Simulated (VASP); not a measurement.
# PdPt3 (I4/mmm) in VASP: notebook

Runs on PdPt3. Level: PBEsol. Tasks: single point.

Program: VASP 6.6.1. These are calculated values, not measurements. Logs are shortened: lines on timing, memory, paths and dates and some standing lists are left out, and cuts for length are marked.

### Step 1. The cell of the first run

Symmetry: I4/mmm, No. 139, tetragonal system. The conventional cell has a = 3.944 Å, b = 3.944 Å, c = 7.831 Å, α = 90.00°, β = 90.00°, γ = 90.00°. Within 3.7 Å of Pd (site symmetry 4/mmm) lie 12 Pt at 2.78 to 2.79 Å. Pt (site symmetry -4m2) has 4 Pd at 2.78 Å and 8 Pt at 2.78 to 2.79 Å within 3.7 Å. Pt (site symmetry 4/mmm) has 8 Pt at 2.78 Å and 4 Pd at 2.79 Å within 3.7 Å.

### Step 2. Single point, PBEsol

INCAR reads:

```
SYSTEM = PdPt3
PREC     = Accurate       ! precision mode
ENCUT    = 500            ! plane-wave cutoff, eV
EDIFF    = 1E-6           ! SCF threshold, eV
ISMEAR   = -1             ! smearing method
SIGMA    = 0.15           ! smearing width, eV
LREAL    = .False.        ! projectors in reciprocal space
LASPH    = .True.         ! aspherical terms in the spheres
NELM     = 120            ! most SCF steps
ALGO     = Normal         ! electronic algorithm
ISIF     = 2              ! what is computed and relaxed
LWAVE    = .False.        ! write WAVECAR
LCHARG   = .False.        ! write CHGCAR
GGA      = PS             ! functional
NBANDS   = 28             ! bands
GGA_COMPAT= .False.
```

KPOINTS reads:

```
Automatic mesh
0
Gamma
  8 8 8
  0 0 0
```

POSCAR reads:

```
PdPt3
1.0
   -1.9719360000      1.9719360000      3.9157340000
    1.9719360000     -1.9719360000      3.9157340000
    1.9719360000      1.9719360000     -3.9157340000
Pd Pt
1 3
Direct
    0.0000000000      0.0000000000      0.0000000000
    0.7500000000      0.2500000000      0.5000000000
    0.2500000000      0.7500000000      0.5000000000
    0.5000000000      0.5000000000      0.0000000000
```

Potentials or basis: VASP PAW PBE potentials, release 64 (Pd, Pt).

Launch:

```console
cat potpaw_PBE.64/Pd/POTCAR potpaw_PBE.64/Pt/POTCAR > POTCAR
mpirun -np 1 vasp_std > vasp.out
```

OUTCAR:

```text
SYSTEM = PdPt3
   PREC = Accurate
   ENCUT = 500
   EDIFF = 1E-6
   ISMEAR = -1
   LREAL = .False.
   LASPH = .True.
   NELM = 120
   ISIF = 2
   GGA = PS

 ion  position               nearest neighbor table
   1  0.000  0.000  0.000-   2 2.78   3 2.78   2 2.78   3 2.78   2 2.78   3 2.78   2 2.78   3 2.78
                             4 2.79   4 2.79   4 2.79   4 2.79
   2  0.750  0.250  0.500-   4 2.78   1 2.78   1 2.78   4 2.78   1 2.78   4 2.78   4 2.78   1 2.78
                             3 2.79   3 2.79   3 2.79   3 2.79
   3  0.250  0.750  0.500-   1 2.78   4 2.78   1 2.78   4 2.78   1 2.78   4 2.78   1 2.78   4 2.78
                             2 2.79   2 2.79   2 2.79   2 2.79
   4  0.500  0.500  0.000-   3 2.78   2 2.78   2 2.78   3 2.78   2 2.78   3 2.78   3 2.78   2 2.78
                             1 2.79   1 2.79   1 2.79   1 2.79

  LATTYP: Found a body centered tetragonal cell.
 ALAT       =     3.9438720000
 C/A-ratio  =     1.9857307742

  Lattice vectors:

 A1 = (  -1.9719360000,   1.9719360000,   3.9157340000)
 A2 = (   1.9719360000,  -1.9719360000,   3.9157340000)
 A3 = (   1.9719360000,   1.9719360000,  -3.9157340000)

Analysis of symmetry for initial positions (statically):
=====================================================================
 Subroutine PRICEL returns:
 Original cell was already a primitive cell.

 Routine SETGRP: Setting up the symmetry group for a
 body centered tetragonal supercell.

 Subroutine GETGRP returns: Found 16 space group operations
 (whereof 16 operations were pure point group operations)
 out of a pool of 16 trial point group operations.

The static configuration has the point symmetry D_4h.

Analysis of symmetry for dynamics (positions and initial velocities):
=====================================================================
 Subroutine PRICEL returns:
 Original cell was already a primitive cell.

 Routine SETGRP: Setting up the symmetry group for a
 body centered tetragonal supercell.

 Subroutine GETGRP returns: Found 16 space group operations
 (whereof 16 operations were pure point group operations)
 out of a pool of 16 trial point group operations.

The dynamic configuration has the point symmetry D_4h.

 Subroutine INISYM returns: Found 16 space group operations
 (whereof 16 operations are pure point group operations),
 and found     1 'primitive' translations

----------------------------------------------------------------------------------------

[... 96 lines left out ...]
   EDIFF  = 0.1E-05   stopping-criterion for ELM
   LREAL  =      F    real-space projection
   EDIFFG = 0.1E-04   stopping-criterion for IOM
   NSW    =      0    number of steps for IOM
   IBRION =     -1    ionic relax: 0-MD 1-quasi-New 2-CG
   NFREE  =      0    steps in history (QN), initial steepest desc. (CG)
   ISIF   =      2    stress and relaxation
   ISYM   =      2    0-nonsym 1-usesym 2-fastsym
   POTIM  = 0.5000    time-step for ionic-motion
   TEBEG  =    0.0;   TEEND  =   0.0 temperature during run
   PSTRESS=    0.0 pullay stress
   NELECT =      40.0000    total number of electrons
   NUPDOWN=      -1.0000    fix difference up-down
   EMIN   =  10.00;   EMAX   =-10.00  energy-range for DOS
   EFERMI =   0.00;   METHOD = LEGACY
   ISMEAR =    -1;   SIGMA  =   0.15  broadening in eV -4-tet -1-fermi 0-gaus
   EFERMI_NEDOS =   21; number of points for ismear=-14 and -15
   IALGO  =     38    algorithm
   IMIX   =      4    mixing-type and parameters
     AMIX     =   0.40;   BMIX     =  1.00
     AMIX_MAG =   1.60;   BMIX_MAG =  1.00
  volume/ion in A,a.u.               =      15.23       102.75
  Fermi-wavevector in a.u.,A,eV,Ry     =   1.423012  2.689103 27.551296  2.024963
  Thomas-Fermi vector in A             =   2.543655
   LORBIT       =      0    0 simple, 1 ext, 2 COOP (PROOUT), +10 PAW based schemes
   GGA     = PS    functional components
   LHFCALC =     F    Hartree Fock is set to
   AEXX    =    0.0000 exact exchange contribution
   IVDW    =     0    specifies the selected vdW correction
   LEPSILON=     F    determine dielectric tensor
   LRPA    =     F    only Hartree local field effects (RPA)
 non-spin polarized calculation
  energy-cutoff  :      500.00
  volume of cell :       60.91
 maximum number of plane-waves:      1566
   NGX = 17   NGY = 17   NGZ = 17

 number of electron      39.9999998 magnetization

 Free energy of the ion-electron system (eV)
  ---------------------------------------------------
  ext. energy  EPLUGINS =         0.00000000
  ---------------------------------------------------
  free energy    TOTEN  =       -27.17522954 eV

  energy without entropy =      -26.72385352  energy(sigma->0) =      -26.94954153

 E-fermi :  10.4629     XC(G=0): -13.4824

 val. band max:       10.4533754340   @ k =  -0.1250  -0.2500   0.1250
 cond. band min:      10.4674453765   @ k =   0.2500   0.2500   0.0000
 fundamental gap:      0.0140699426
 Fermi energy:        10.4628858170

 k-point     1 :       0.0000    0.0000    0.0000
  band No.  band energies     occupation
      1       0.9882      2.00000
      2       3.9327      2.00000
      3       4.3165      2.00000
      4       5.0694      2.00000
      5       5.4139      2.00000
      6       6.1788      2.00000
[... 733 lines left out ...]
     27      20.8535      0.00000
     28      21.4600      0.00000

 [... further k-points ...]

------------------------ aborting loop because EDIFF is reached ----------------------------------------

  FORCE on cell =-STRESS in cart. coord.  units (eV):
  Direction    XX          YY          ZZ          XY          YZ          ZX
  --------------------------------------------------------------------------------------
  -------------------------------------------------------------------------------------
  Total       -2.1381450     -2.1381450     -1.9561487      0.0000000     -0.0000000      0.0000000
  in kB      -56.2456488    -56.2456488    -51.4580867      0.0000000     -0.0000000      0.0000000
  external PRESSURE =     -54.6497948 kB  Pullay stress =       0.0000000 kB

 VOLUME and BASIS-vectors are now :
 -----------------------------------------------------------------------------
  energy-cutoff  :      500.00
  volume of cell :       60.91
      direct lattice vectors                 reciprocal lattice vectors
    -1.971936000  1.971936000  3.915734000     0.000000000  0.253557925  0.127689981
     1.971936000 -1.971936000  3.915734000     0.253557925  0.000000000  0.127689981
     1.971936000  1.971936000 -3.915734000     0.253557925  0.253557925  0.000000000

 POSITION                                       TOTAL-FORCE (eV/Angst)
 -----------------------------------------------------------------------------------
      0.00000      0.00000      0.00000        -0.000000     -0.000000      0.000000
     -0.00000      1.97194      1.95787        -0.000000     -0.000000     -0.000000
      1.97194     -0.00000      1.95787         0.000000      0.000000      0.000000
      0.00000      0.00000      3.91573        -0.000000     -0.000000      0.000000
 -----------------------------------------------------------------------------------
    total drift:                               -0.000000      0.000000      0.000000

  FREE ENERGIE OF THE ION-ELECTRON SYSTEM (eV)
  ---------------------------------------------------
  free  energy   TOTEN  =       -27.1752295449 eV

  energy  without entropy=      -26.7238535194  energy(sigma->0) =      -26.94954153
```

OSZICAR:

```text
N       E                     dE             d eps       ncg     rms          rms(c)
DAV:   1     0.241667848215E+03    0.24167E+03   -0.19751E+04  3304   0.133E+03
DAV:   2    -0.213732221757E+02   -0.26304E+03   -0.25201E+03  3684   0.306E+02
DAV:   3    -0.289820237441E+02   -0.76088E+01   -0.74557E+01  3712   0.513E+01
DAV:   4    -0.290513094121E+02   -0.69286E-01   -0.69253E-01  3580   0.510E+00
DAV:   5    -0.290522286641E+02   -0.91925E-03   -0.91923E-03  3596   0.617E-01    0.229E+01
DAV:   6    -0.274945611067E+02    0.15577E+01   -0.47221E+00  3516   0.164E+01    0.126E+01
DAV:   7    -0.279332345155E+02   -0.43867E+00   -0.74249E+00  3416   0.241E+01    0.101E+01
DAV:   8    -0.272037353551E+02    0.72950E+00   -0.11913E+00  3396   0.150E+01    0.333E+00
DAV:   9    -0.271983030072E+02    0.54323E-02   -0.30934E-01  3568   0.562E+00    0.191E+00
DAV:  10    -0.271810614072E+02    0.17242E-01   -0.55193E-02  3500   0.265E+00    0.783E-01
DAV:  11    -0.271753971398E+02    0.56643E-02   -0.27121E-02  3516   0.153E+00    0.176E-01
DAV:  12    -0.271752413117E+02    0.15583E-03   -0.97675E-04  3532   0.313E-01    0.663E-02
DAV:  13    -0.271752291351E+02    0.12177E-04   -0.45168E-05  3624   0.529E-02    0.184E-02
DAV:  14    -0.271752295449E+02   -0.40982E-06   -0.34163E-06  2968   0.134E-02
   1 F= -.27175230E+02 E0= -.26949542E+02  d E =-.451376E+00
```

It took 3.1 min on 1 thread of Intel Xeon 8259CL, shared host; peak memory 0.26 GiB.

What came out:

| Property | Result |
| --- | --- |
| Free energy | -27.1752 eV |
| Pressure | -5.5 GPa |
| Band gap on the k mesh | zero (band 20 reaches 10.89 eV, above the bottom of band 21 at 10.23 eV) |

Stress tensor (GPa, compression positive):
```
-5.62  0.00  0.00
 0.00 -5.62  0.00
 0.00  0.00 -5.15
```

Levels at points of the mesh, in eV from the Fermi level:
| k point | band 16 | band 17 | band 18 | band 19 | band 20 | band 21 | band 22 | band 23 | band 24 | band 25 |
| --- | --- | --- | --- | --- | --- | --- | --- | --- | --- | --- |
| (0.00, 0.00, 0.00) | -1.47 | -0.04 | 0.17 | 0.38 | 0.38 | 0.56 | 2.19 | 7.19 | 7.55 | 7.99 |
| (0.50, 0.00, 0.00) | -1.82 | -1.81 | -1.73 | -0.60 | -0.30 | -0.13 | 0.18 | 4.34 | 4.39 | 9.39 |
| (0.50, 0.50, 0.00) | -1.56 | -0.22 | -0.14 | -0.07 | -0.05 | 0.06 | 0.07 | 1.65 | 1.95 | 5.52 |
| (0.50, 0.50, 0.50) | -0.74 | -0.13 | 0.08 | 0.17 | 0.43 | 0.43 | 0.56 | 2.05 | 2.05 | 8.50 |

Caveat: the PAW data sets were made with another functional, which shifts forces and pressure a little; spin-orbit coupling is left out, which moves the levels of the heavy elements.

### Step 3. Single point, PBEsol

INCAR reads:

```
  PREC = Accurate
  ENCUT = 500
  EDIFF = 1E-6
  ISMEAR = -1
  SIGMA = 0.15
  LREAL = F
  LASPH = T
  NELM = 120
  ALGO = Normal
  ISIF = 2
  LWAVE = F
  LCHARG = T
  GGA = PS
  LELF = T
  LVHAR = T
  NBANDS = 28
  GGA_COMPAT = F
```

KPOINTS reads:

```
regular mesh
0
Gamma
  8 8 8
```

POSCAR is that of step 2.

Potentials or basis: VASP PAW PBE potentials, release 64 (Pd, Pt).

Launch:

```console
cat potpaw_PBE.64/Pd/POTCAR potpaw_PBE.64/Pt/POTCAR > POTCAR
mpirun -np 1 vasp_std > vasp.out
```

Run time: 2.9 min. Hardware: 1 thread of Intel Xeon 8259CL, shared host; peak memory 0.26 GiB.

Results (log left out):

```yaml
Free_energy: -27.1752 eV
Pressure: -5.5 GPa
Band_gap_on_the_k_mesh: zero (band 20 reaches 10.89 eV, above the bottom of band 21 at 10.23 eV)
```

Stress tensor (GPa, compression positive):
```
-5.62  0.00  0.00
 0.00 -5.62  0.00
 0.00  0.00 -5.15
```

Levels at points of the mesh, in eV from the Fermi level:
```csv
k point,band 18,band 19,band 20,band 21,band 22,band 23
"(0.00, 0.00, 0.00)",0.17,0.38,0.38,0.56,2.19,7.19
"(0.50, 0.00, 0.00)",-1.73,-0.60,-0.30,-0.13,0.18,4.34
"(0.50, 0.50, 0.00)",-0.14,-0.07,-0.05,0.06,0.07,1.65
"(0.50, 0.50, 0.50)",0.08,0.17,0.43,0.43,0.56,2.05
```

Caveat: the PAW data sets were made with another functional, which shifts forces and pressure a little; spin-orbit coupling is left out, which moves the levels of the heavy elements.
